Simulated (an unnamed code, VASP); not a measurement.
**BaTiO3: VASP beside the unnamed code**

Wanted: the spread between two codes on one cell, functional and k mesh. The cell is taken from a series of VASP runs on this material, whose earlier steps may have relaxed, scaled or displaced it; both programs get it as it stands.

Main program and level: unnamed code; plane waves, with VASP 6.6.1 beside it; band structure at PBEsol and single point at PBEsol.

## (1) The structure

Symmetry: Pm-3m, No. 221, cubic system. Conventional cell: a = 3.984 Å, b = 3.984 Å, c = 3.984 Å, α = 90.00°, β = 90.00°, γ = 90.00°. Ba has 12 O at 2.82 Å nearest. Ti has 6 O at 1.99 Å nearest. Nearest to O lie 2 Ti at 1.99 Å and 4 Ba at 2.82 Å. Farther neighbours and most contacts between anions are not listed.

## (2) VASP: band structure, PBEsol

The same path points are solved in both programs, so levels can be compared one by one.

Lines of VASP's logs that name or quote its potential files are left out.

Input file INCAR:

```
SYSTEM = BaTiO3
PREC = Accurate
ENCUT = 520
EDIFF = 1E-06
NELM = 100
ISMEAR = 0
SIGMA = 0.05
LREAL = .FALSE.
ALGO = Normal
GGA = PS
NBANDS = 35
LASPH = .TRUE.
LORBIT = 11
LWAVE = .FALSE.
LCHARG = .FALSE.
KPAR = 4
```

Input file POSCAR:

```
BaTiO3
1.0
    3.9843571932      0.0000000000      0.0000000000
    0.0000000000      3.9843571932      0.0000000000
    0.0000000000      0.0000000000      3.9843571932
Ba Ti O
1 1 3
Direct
    0.5000000000      0.5000000000      0.5000000000
    0.0000000000      0.0000000000      0.0000000000
    0.5000000000      0.0000000000      0.0000000000
    0.0000000000      0.5000000000      0.0000000000
    0.0000000000      0.0000000000      0.5000000000
```

Input file KPOINTS:

```
Automatic mesh
0
Gamma
5 5 5
0 0 0
```

Input file KPOINTS_OPT:

```
Line mode
16
Line-mode
Reciprocal
  0.00000000   0.00000000   0.00000000 GAMMA
  0.00000000   0.50000000   0.00000000 X

  0.00000000   0.50000000   0.00000000 X
  0.50000000   0.50000000   0.00000000 M

  0.50000000   0.50000000   0.00000000 M
  0.00000000   0.00000000   0.00000000 GAMMA

  0.00000000   0.00000000   0.00000000 GAMMA
  0.50000000   0.50000000   0.50000000 R

  0.50000000   0.50000000   0.50000000 R
  0.00000000   0.50000000   0.00000000 X

  0.50000000   0.50000000   0.00000000 M
  0.50000000   0.50000000   0.50000000 R
```

PAW data sets: Ba_sv, Ti_sv and O (PBE family, release 64).

On the command line:

```bash
mpirun -np 4 vasp_std
```

Numbers of over 12 decimals in the logs are rounded to 6 here.

Log:

```text
[banner, memory and clock lines left out]
running    4 mpi-ranks, on    1 nodes
 distrk:  each k-point on    1 cores,    4 groups
 distr:  one band on    1 cores,    1 groups

 POSCAR found type information on POSCAR BaTiO
 POSCAR found :  3 types and       5 ions
|                                                                             |
|               ----> ADVICE to this user running VASP <----                  |
|                                                                             |
|     You enforced a specific xc type in the INCAR file but a different       |
|     [... a line on the potential file left out ...]
|     I HOPE YOU KNOW WHAT YOU ARE DOING!                                     |
|                                                                             |

 LDA part: xc-table for (Slater+PW92), standard interpolation
 POSCAR, INCAR and KPOINTS ok, starting setup
 FFT: planning ... GRIDC
 FFT: planning ... GRID_SOFT
 FFT: planning ... GRID
 WAVECAR not read
 entering main loop
       N       E                     dE             d eps       ncg     rms          rms(c)
DAV:   1     0.381221845149E+03    0.38122E+03   -0.19557E+04   700   0.122E+03
DAV:   2    -0.143559760909E+02   -0.39558E+03   -0.36535E+03   762   0.343E+02
DAV:   3    -0.507141683578E+02   -0.36358E+02   -0.35788E+02   835   0.108E+02
DAV:   4    -0.522501608044E+02   -0.15360E+01   -0.15278E+01  1013   0.192E+01
DAV:   5    -0.522784856221E+02   -0.28325E-01   -0.28317E-01   890   0.246E+00    0.228E+01
DAV:   6    -0.425088192345E+02    0.97697E+01   -0.28141E+01   843   0.520E+01    0.982E+00
DAV:   7    -0.421419010368E+02    0.36692E+00   -0.53357E+00   867   0.171E+01    0.693E+00
DAV:   8    -0.419989170578E+02    0.14298E+00   -0.91945E-01   905   0.828E+00    0.238E+00
DAV:   9    -0.420275497322E+02   -0.28633E-01   -0.15842E-01   845   0.229E+00    0.199E+00
DAV:  10    -0.419798808065E+02    0.47669E-01   -0.18454E-01   747   0.384E+00    0.240E-01
DAV:  11    -0.419787454559E+02    0.11354E-02   -0.11774E-02   824   0.104E+00    0.227E-01
DAV:  12    -0.419785352160E+02    0.21024E-03   -0.16053E-03   919   0.332E-01    0.402E-02
DAV:  13    -0.419785318551E+02    0.33609E-05   -0.22289E-04   885   0.132E-01    0.352E-02
DAV:  14    -0.419785215727E+02    0.10282E-04   -0.40663E-05   839   0.549E-02    0.569E-03
DAV:  15    -0.419785215196E+02    0.53093E-07   -0.28673E-06   817   0.141E-02
   1 F= -.41978522E+02 E0= -.41978522E+02  d E =-.683089E-31
 Start KPOINTS_OPT (optional k-point list driver)
k-point batch [1-10\96]
       N       E                     dE             ncg
DAV:   1     0.599765531877E+02   -0.21122E+04      700
DAV:   2    -0.355979894567E+04   -0.36198E+04      772
DAV:   3    -0.388557886883E+04   -0.32578E+03      858
DAV:   4    -0.389708540637E+04   -0.11507E+02      984
DAV:   5    -0.389737710277E+04   -0.29170E+00      808
DAV:   6    -0.389738372778E+04   -0.66250E-02      876
DAV:   7    -0.389738393016E+04   -0.20238E-03      858
DAV:   8    -0.389738393704E+04   -0.68823E-05      774
DAV:   9    -0.389738393727E+04   -0.22960E-06      639
[...]
k-point batch [91-96\96]
       N       E                     dE             ncg
DAV:   1     0.571192003289E+04   -0.90869E+04      420
DAV:   2     0.336608665292E+04   -0.23458E+04      460
DAV:   3     0.314285892673E+04   -0.22323E+03      531
DAV:   4     0.313228956327E+04   -0.10569E+02      624
DAV:   5     0.313214262356E+04   -0.14694E+00      496
DAV:   6     0.313213866716E+04   -0.39564E-02      559
DAV:   7     0.313213856943E+04   -0.97731E-04      501
DAV:   8     0.313213856574E+04   -0.36851E-05      447
DAV:   9     0.313213856563E+04   -0.11501E-06      376
```

Parts of OUTCAR (step 2):

```text
ion  position               nearest neighbor table
   1  0.500  0.500  0.500-   3 2.82   4 2.82   5 2.82   3 2.82   4 2.82   3 2.82   5 2.82   3 2.82
                             4 2.82   5 2.82   4 2.82   5 2.82   2 3.45   2 3.45   2 3.45   2 3.45
   2  0.000  0.000  0.000-   3 1.99   4 1.99   5 1.99   5 1.99   4 1.99   3 1.99   1 3.45   1 3.45
                             1 3.45   1 3.45   1 3.45   1 3.45   1 3.45   1 3.45
   3  0.500  0.000  0.000-   2 1.99   2 1.99   1 2.82   1 2.82   1 2.82   1 2.82
   4  0.000  0.500  0.000-   2 1.99   2 1.99   1 2.82   1 2.82   1 2.82   1 2.82
   5  0.000  0.000  0.500-   2 1.99   2 1.99   1 2.82   1 2.82   1 2.82   1 2.82

  LATTYP: Found a simple cubic cell.
 ALAT       =     3.9843571932

 Subroutine GETGRP returns: Found 48 space group operations
 (whereof 48 operations were pure point group operations)

The static configuration has the point symmetry O_h .

 Found     10 irreducible k-points:

   k-points           NKPTS =     10   k-points in BZ     NKDIM =     10   number of bands    NBANDS=     35

   dimension x,y,z NGX =    30 NGY =   30 NGZ =   30
   dimension x,y,z NGXF=    60 NGYF=   60 NGZF=   60

   ENCUT  =  520.0 eV  38.22 Ry    6.18 a.u.   7.41  7.41  7.41*2*pi/ulx,y,z

   NELECT =      40.0000    total number of electrons

 k-points in reciprocal lattice and weights: Automatic mesh
   0.00000000  0.00000000  0.00000000       0.008
   0.20000000  0.00000000  0.00000000       0.048
   0.40000000  0.00000000  0.00000000       0.048
   0.20000000  0.20000000  0.00000000       0.096
   0.40000000  0.20000000  0.00000000       0.192
   0.40000000  0.40000000  0.00000000       0.096
   0.20000000  0.20000000  0.20000000       0.064
   0.40000000  0.20000000  0.20000000       0.192
   0.40000000  0.40000000  0.20000000       0.192
   0.40000000  0.40000000  0.40000000       0.064

 average (electrostatic) potential at core
       1 -32.5942       2 -76.6435       3 -69.5813       4 -69.5813       5 -69.5813

 E-fermi :   4.0819

 k-point     1 :       0.0000    0.0000    0.0000
  band No.  band energies     occupation
    ...
     16       2.6660      2.00000
     17       2.6660      2.00000
     18       3.6666      2.00000
     19       3.6666      2.00000
     20       3.6666      2.00000
     21       5.5182      0.00000
     22       5.5182      0.00000
     23       5.5182      0.00000
     24       7.8220      0.00000
     25       7.8220      0.00000
    ...

 k-point     2 :       0.2000    0.0000    0.0000
  band No.  band energies     occupation
    ...
     16       2.2771      2.00000
     17       2.3217      2.00000
     18       2.8189      2.00000
     19       3.4143      2.00000
     20       3.4143      2.00000
     21       5.5758      0.00000
     22       6.2532      0.00000
     23       6.2532      0.00000
     24       7.8262      0.00000
     25       8.7396      0.00000
    ...

 k-point     3 :       0.4000    0.0000    0.0000
  band No.  band energies     occupation
    ...
     16       1.9121      2.00000
     17       1.9568      2.00000
     18       1.9568      2.00000
     19       3.1187      2.00000
     20       3.1187      2.00000
     21       5.6733      0.00000
     22       7.2010      0.00000
     23       7.2010      0.00000
     24       7.8307      0.00000
     25       9.7375      0.00000
    ...

  Total        0.0020016      0.0020016      0.0020016     -0.0000000      0.0000000     -0.0000000
  in kB        0.0506997      0.0506997      0.0506997     -0.0000000      0.0000000     -0.0000000
  external PRESSURE =       0.0506997 kB  Pullay stress =       0.0000000 kB

  energy-cutoff  :      520.00
  volume of cell :       63.25
      direct lattice vectors                 reciprocal lattice vectors
     3.984357193  0.000000000  0.000000000     0.250981514  0.000000000  0.000000000
     0.000000000  3.984357193  0.000000000     0.000000000  0.250981514  0.000000000
     0.000000000  0.000000000  3.984357193     0.000000000  0.000000000  0.250981514

 POSITION                                       TOTAL-FORCE (eV/Angst)
 -----------------------------------------------------------------------------------
      1.99218      1.99218      1.99218         0.000000      0.000000      0.000000
      0.00000      0.00000      0.00000         0.000000      0.000000      0.000000
      1.99218      0.00000      0.00000         0.000000      0.000000      0.000000
      0.00000      1.99218      0.00000         0.000000      0.000000      0.000000
      0.00000      0.00000      1.99218         0.000000      0.000000      0.000000
 -----------------------------------------------------------------------------------
    total drift:                               -0.000000     -0.000000      0.000000

  FREE ENERGIE OF THE ION-ELECTRON SYSTEM (eV)
  ---------------------------------------------------
  free  energy   TOTEN  =       -41.9785215196 eV

  energy  without entropy=      -41.9785215196  energy(sigma->0) =      -41.97852152

 total charge
# of ion       s       p       d       tot
------------------------------------------
    1        2.004   5.636   0.347   7.987
    2        2.216   6.284   1.721  10.220
    3        1.559   3.453   0.000   5.012
    4        1.559   3.453   0.000   5.012
    5        1.559   3.453   0.000   5.012
--------------------------------------------------
tot          8.898  22.279   2.067  33.244

[... 3 further parts left out ...]
```

This run has no spin polarisation, so a moment on Ti, if there is one, isn't seen.

## (3) the unnamed code: band structure, PBEsol

The unnamed code runs on its default PAW (the set named soft_2) files.

The same cell, functional, mesh and smearing now go to the unnamed code, which takes its cutoff from its data sets.

Input file input.yaml:

```yaml
crystal:
  lattice:
    - [3.9843571932, 0.0, 0.0]
    - [0.0, 3.9843571932, 0.0]
    - [0.0, 0.0, 3.9843571932]
  atoms:
    - { symbol: Ba, position: [0.5, 0.5, 0.5] }
    - { symbol: Ti, position: [0.0, 0.0, 0.0] }
    - { symbol: O, position: [0.5, 0.0, 0.0] }
    - { symbol: O, position: [0.0, 0.5, 0.0] }
    - { symbol: O, position: [0.0, 0.0, 0.5] }
hamiltonian:
  xc: pbesol
  pseudopotentials: { kind: paw }
kpoints:
  mp_grid: { grid: [5, 5, 5] }
  band_path:
    path:
      - [0.0, 0.0, 0.0]
      - [0.0, 0.1, 0.0]
      - [0.0, 0.2, 0.0]
      - [0.0, 0.3, 0.0]
      - [0.0, 0.43333, 0.0]
      - [0.0, 0.5, 0.0]
      - [0.1, 0.5, 0.0]
      - [0.2, 0.5, 0.0]
      - [0.33333, 0.5, 0.0]
      - [0.43333, 0.5, 0.0]
      - [0.5, 0.5, 0.0]
      - [0.36667, 0.36667, 0.0]
      - [0.26667, 0.26667, 0.0]
      - [0.16667, 0.16667, 0.0]
      - [0.06667, 0.06667, 0.0]
      - [0.03333, 0.03333, 0.03333]
      - [0.13333, 0.13333, 0.13333]
      - [0.23333, 0.23333, 0.23333]
      - [0.33333, 0.33333, 0.33333]
      - [0.46667, 0.46667, 0.46667]
      - [0.5, 0.5, 0.5]
      - [0.46667, 0.5, 0.46667]
      - [0.36667, 0.5, 0.36667]
      - [0.23333, 0.5, 0.23333]
      - [0.13333, 0.5, 0.13333]
      - [0.03333, 0.5, 0.03333]
      - [0.5, 0.5, 0.03333]
      - [0.5, 0.5, 0.16667]
      - [0.5, 0.5, 0.26667]
      - [0.5, 0.5, 0.36667]
      - [0.5, 0.5, 0.5]
    npoints: 1
scf:
  occupations: { method: gaussian, width: 0.05 }
  n_extra_bands: 8
output:
  forces: true
  stress: true
  eigenvalues: true
  write_density: true
  write_potential: true
  elf: true
  volumetric_format: npy
```

On the command line:

```bash
dft run input.yaml --threads 2 --pin off --max-ram 4608MiB --backend cpu --events-out ev --progress --plain --runs-dir out
```

Log:

```text
scf.n_extra_bands = 8 over 20 filled bands (N_el = 40.0): the run solves 28 bands
Engine: dft, aarch64-unknown-linux-gnu
Pseudopotentials: kind: paw
Pseudopotential: Ba, paw, valence charge 10, recommended cutoff 420 eV (normal), Ba.paw
Pseudopotential: Ti, paw, valence charge 12, recommended cutoff 420 eV (normal), Ti.paw
Pseudopotential: O, paw, valence charge 6, recommended cutoff 420 eV (normal), O.paw
Functional definition: PBEsol
  exchange = pbesol_x
  correlation = pbesol_c
Crystal: 5 atoms, lattice volume = 63.252 Å³
Basis set: ecut = 420 eV, 1237 PW (Γ), exchange–correlation on 54×54×54 points (8 copies of the dense FFT grid, shifted against one another)
Bands: 28, of which v1, the nominal top of the filled ones, is band 20 counted from 1 (19 counted from 0)
Symmetry: 48 space group operations
Space group: Pm-3m (ITA 221), of the structure as read, at distance tolerance 4.0e-5 Å
k-points: 10 of 125
Non-local potential: Ba, projectors of the file, l = 0: 3, l = 1: 2, l = 2: 2, l = 3: 2
Non-local potential: Ti, projectors of the file, l = 0: 3, l = 1: 2, l = 2: 3, l = 3: 1
Non-local potential: O, projectors of the file, l = 0: 2, l = 1: 2, l = 2: 1
PAW form: soft (Blöchl's): semilocal exchange-correlation on the pseudo side does not see the compensation charge
PAW frozen core: Ba, regenerated for the run's functional, and the local potential with it (the file was generated under x = pbe(κ = 0.804, μ = 0.219515), c = pbe(β = 0.066725))
PAW frozen core: Ti, regenerated for the run's functional, and the local potential with it (the file was generated under x = pbe(κ = 0.804, μ = 0.219515), c = pbe(β = 0.066725))
PAW frozen core: O, regenerated for the run's functional, and the local potential with it (the file was generated under x = pbe(κ = 0.804, μ = 0.219515), c = pbe(β = 0.066725))
PAW one-centre angular grid: Ba, 194 points (default); XC on 64 Gauss nodes
PAW one-centre angular grid: Ti, 590 points (default); XC on 64 Gauss nodes
PAW one-centre angular grid: O, 110 points (default); XC on 64 Gauss nodes
Initial density: superposition of atomic densities (neutral atoms: chi_scale 0, normalization atom), corrected by the library's trained network
Initial wavefunctions: pseudopotential atomic-orbital guess
Functional: x = pbesol(κ = 0.804, μ = 0.123457), c = pbesol(β = 0.046)
SCF iter   1: F=—  HF=-10027.488478 eV  |F-HF|=—  |Δ(HF+E_count)|=         —  Δρ=1.67e-2  dr2=1.50e-1  ethr=1.77e-3  ⟨swp⟩=6.6  Hψ=1457  notcnv=0  defer=1
preconditioner: auto → Resta (q_TF=auto, 2.528 Å⁻¹)  ε∞=5.0  [insulator: Δε(μ)=1.694 eV  Ē_g=13.181 eV  σ=0.050 eV  W_gap=1.00  n_scr=18 (ndim 8)  ℏωp=26.4 eV  f_vac=0.000  D(μ)=0.00/eV (n_scr^D=0)  ε∞_Penn≈5.0]
SCF iter   2: F=—  HF=-10027.458156 eV  |F-HF|=—  |Δ(HF+E_count)|=   3.03e-2  Δρ=5.29e-3  dr2=2.00e-2  ethr=3.76e-4  ⟨swp⟩=2.5  Hψ=507  notcnv=0  defer=26
SCF iter   3: F=—  HF=-10027.455253 eV  |F-HF|=—  |Δ(HF+E_count)|=   2.90e-3  Δρ=1.39e-3  dr2=1.45e-3  ethr=4.99e-5  ⟨swp⟩=2.3  Hψ=361  notcnv=0  defer=26
SCF iter   4: F=—  HF=-10027.455062 eV  |F-HF|=—  |Δ(HF+E_count)|=   1.91e-4  Δρ=1.55e-4  dr2=1.53e-5  ethr=3.62e-6  ⟨swp⟩=1.6  Hψ=325  notcnv=0  defer=26
SCF iter   5: F=—  HF=-10027.455333 eV  |F-HF|=—  |Δ(HF+E_count)|=   2.71e-4  Δρ=3.58e-5  dr2=6.44e-7  ethr=3.82e-8  ⟨swp⟩=2.0  Hψ=451  notcnv=0  defer=26
SCF iter   6: F=-10027.455334 eV  HF=-10027.455334 eV  |F-HF|=1.20e-8  |Δ(HF+E_count)|=   1.05e-7  Δρ=4.98e-6  dr2=1.49e-8  ethr=2.50e-10  ⟨swp⟩=14.1  Hψ=2354  notcnv=0
SCF 1 converged in 6 iterations: F = -10027.455334 eV  dr2 = 1.49e-8
  greatest PAW one-centre occupation: 0.999 electrons in one spin orbital (limit 2), on the Ti atom at site 1 (counted from 0), in its partial waves of l = 0
NSCF: frozen V_eff on 31 k-points
SCF converged after 6 iterations
Free energy (F): -10027.455334 eV
Harris-Foulkes:  -10027.455334 eV  (|F-HF|=1.20e-8)
Internal energy: -10027.455334 eV  (E = F + TS)
E sigma→0 (E₀):  -10027.455334 eV
Fermi energy:    11.202964 eV
--- Per-component energies (eV) ---
  E_band       = -136.115907
  E_kinetic    = 967.936230
  E_local      = -2073.530997  (includes V_loc(G=0)·N_el)
  E_nonlocal   = 206.846527
  E_hartree    = 807.657852
  E_xc         = -486.385760
  E_vxc        = -543.282670  (∫ρ·V_xc dr)
  E_paw        = -6616.667742  (= ΣΔE_a)
  E_vpaw       = -309.411471  (= ΣTr[D̂ρ^β])
  E_aug_tail   = 0.007506  (compensation charges beyond the density's cutoff)
  E_ewald      = -2833.715629
  E_core_change = 0.396681  (= ΣΔE_core)
  E_smearing   = -0.000000  (= −TS)
  E_closure    = -0.000000  (closes the sum)
  Σ components = -10027.455334   (vs F -10027.455334, Δ=0.00e0)
--- Forces (eV/Å), atoms counted from 1 ---
  atom   1  Ba     0.00000000     0.00000000     0.00000000
  atom   2  Ti    -0.00000000    -0.00000000     0.00000000
  atom   3  O      0.00000000    -0.00000000     0.00000000
  atom   4  O      0.00000000    -0.00000000    -0.00000000
  atom   5  O      0.00000000    -0.00000000    -0.00000000
  max |Σ_I F_I| component: 2.39e-29 eV/Å
--- Stress (GPa, compression-positive) ---
       -1.920167       0.000000       0.000000
        0.000000      -1.920167       0.000000
        0.000000       0.000000      -1.920167
  P = ⅓ Tr σ = -1.9202 GPa (-19.202 kbar)
--- Band table (eV; the first three rows and the last of 10) ---
  k-point 0: bands = [... 16 lower, 9.2016, 10.2632, 10.2632, 10.2632, 12.1427, 12.1427, 12.1427, 14.4498, ... 4 higher]
  k-point 1: bands = [... 16 lower, 8.8932, 9.4220, 10.0119, 10.0119, 12.1892, 12.8640, 12.8640, 14.4525, ... 4 higher]
  k-point 2: bands = [... 16 lower, 8.5328, 8.5328, 9.7183, 9.7183, 12.2673, 13.8048, 13.8048, 14.4557, ... 4 higher]
  k-point 9: bands = [... 16 lower, 7.9779, 10.0963, 10.0963, 10.2300, 14.4666, 14.4666, 14.4694, 17.5226, ... 4 higher]
```

Wall time 4.4 s (2 threads of Arm Neoverse N1, shared host); peak memory 0.32 GiB; 5.7 s of CPU time.

## (4) Differences

Known differences besides the potentials themselves: the cutoff is 420 eV in the unnamed code and 520 eV in VASP; the unnamed code makes its cores anew for this functional, VASP keeps those of its PBE data sets. Total energies have different zeros and are not compared.

The two programs side by side:

| quantity | unnamed code | VASP | difference |
| --- | --- | --- | --- |
| pressure (GPa) | -1.92 | 0.01 | -1.93 |
| pressure without the unnamed code's Pulay correction (GPa) | -2.52 | 0.01 | -2.52 |
| gap over the path points (eV) | 1.790 | 1.721 | +0.069 |

Levels at points of the path, from each program's valence-band top (eV; 4 filled, then empty):

| k (reciprocal lattice) | unnamed code | VASP |
| --- | --- | --- |
| 0.000 0.000 0.000 | -1.15 -0.09 -0.09 -0.09 1.79 1.79 1.79 | -1.13 -0.13 -0.13 -0.13 1.72 1.72 1.72 |
| 0.000 0.100 0.000 | -1.24 -0.36 -0.17 -0.17 1.80 2.01 2.01 | -1.23 -0.41 -0.21 -0.21 1.74 1.95 1.95 |
| 0.000 0.200 0.000 | -1.46 -0.93 -0.34 -0.34 1.84 2.51 2.51 | -1.48 -0.98 -0.38 -0.38 1.78 2.46 2.46 |
| 0.000 0.300 0.000 | -1.70 -1.47 -0.51 -0.51 1.88 3.05 3.05 | -1.73 -1.52 -0.56 -0.56 1.83 3.00 3.00 |
| 0.000 0.433 0.000 | -1.84 -1.84 -0.66 -0.66 1.92 3.53 3.53 | -1.86 -1.86 -0.70 -0.70 1.89 3.49 3.49 |
| 0.000 0.500 0.000 | -1.85 -1.85 -0.68 -0.68 1.93 3.60 3.60 | -1.87 -1.87 -0.72 -0.72 1.89 3.55 3.55 |
| 0.100 0.500 0.000 | -1.84 -1.24 -0.86 -0.82 2.13 3.60 3.61 | -1.90 -1.28 -0.90 -0.86 2.09 3.55 3.56 |
| 0.200 0.500 0.000 | -1.55 -1.12 -1.08 -0.69 2.59 3.61 3.67 | -1.60 -1.16 -1.13 -0.73 2.54 3.56 3.61 |
| 0.333 0.500 0.000 | -1.50 -1.10 -1.00 -0.23 3.24 3.62 3.86 | -1.54 -1.14 -1.04 -0.27 3.19 3.56 3.80 |
| 0.433 0.500 0.000 | -1.67 -0.88 -0.86 -0.08 3.56 3.62 4.01 | -1.71 -0.92 -0.90 -0.12 3.50 3.56 3.94 |

Among the levels compared at these points, filled levels agree within 72 meV and empty ones within 69 meV. The unnamed code's pressure holds a Pulay correction of 0.60 GPa; VASP's holds none.

## (5) Further runs

Further runs change the set-up of one program: the unnamed code's method, potentials or start, or VASP's data sets, cutoff or form of LDA. The table gives the unnamed code less VASP for each quantity, since a change that brings one quantity closer may part another.

| run | pressure (GPa) | gap over the path points (eV) | pressure without the unnamed code's Pulay correction (GPa) |
| --- | --- | --- | --- |
| as above | -1.9 | 0.069 | -2.5 |
| cores kept as stored | -1.8 | 0.068 | -2.4 |
| unnamed code's all-electron LAPW method | -1.9 | 0.064 |  |
| unnamed code's larger PAW set (cutoff 910 eV) | -1.9 | 0.064 |  |
| norm-conserving potentials (cutoff 1143 eV) | -2.3 | 0.086 |  |

Wall times of the further runs, in the table's order: the unnamed code 3.5 s, the unnamed code 47 s, the unnamed code 9.7 s and the unnamed code 12 s, on 2 threads of Arm Neoverse N1, shared host.

(Part 1 of 2 ends here.)

[Lines on the potential files, build, host, timing and source positions are cut from VASP's logs without a mark.]

[Logs are printed without paths, hosts, clocks, repeated set-up lines and the standing remarks that a program may print on its own settings, such as how far it seeks lower states.]

[Hosts, paths, dates, database ids (printed as entryN), source tags and the programs' standing remarks are cut or masked in the printed files.]
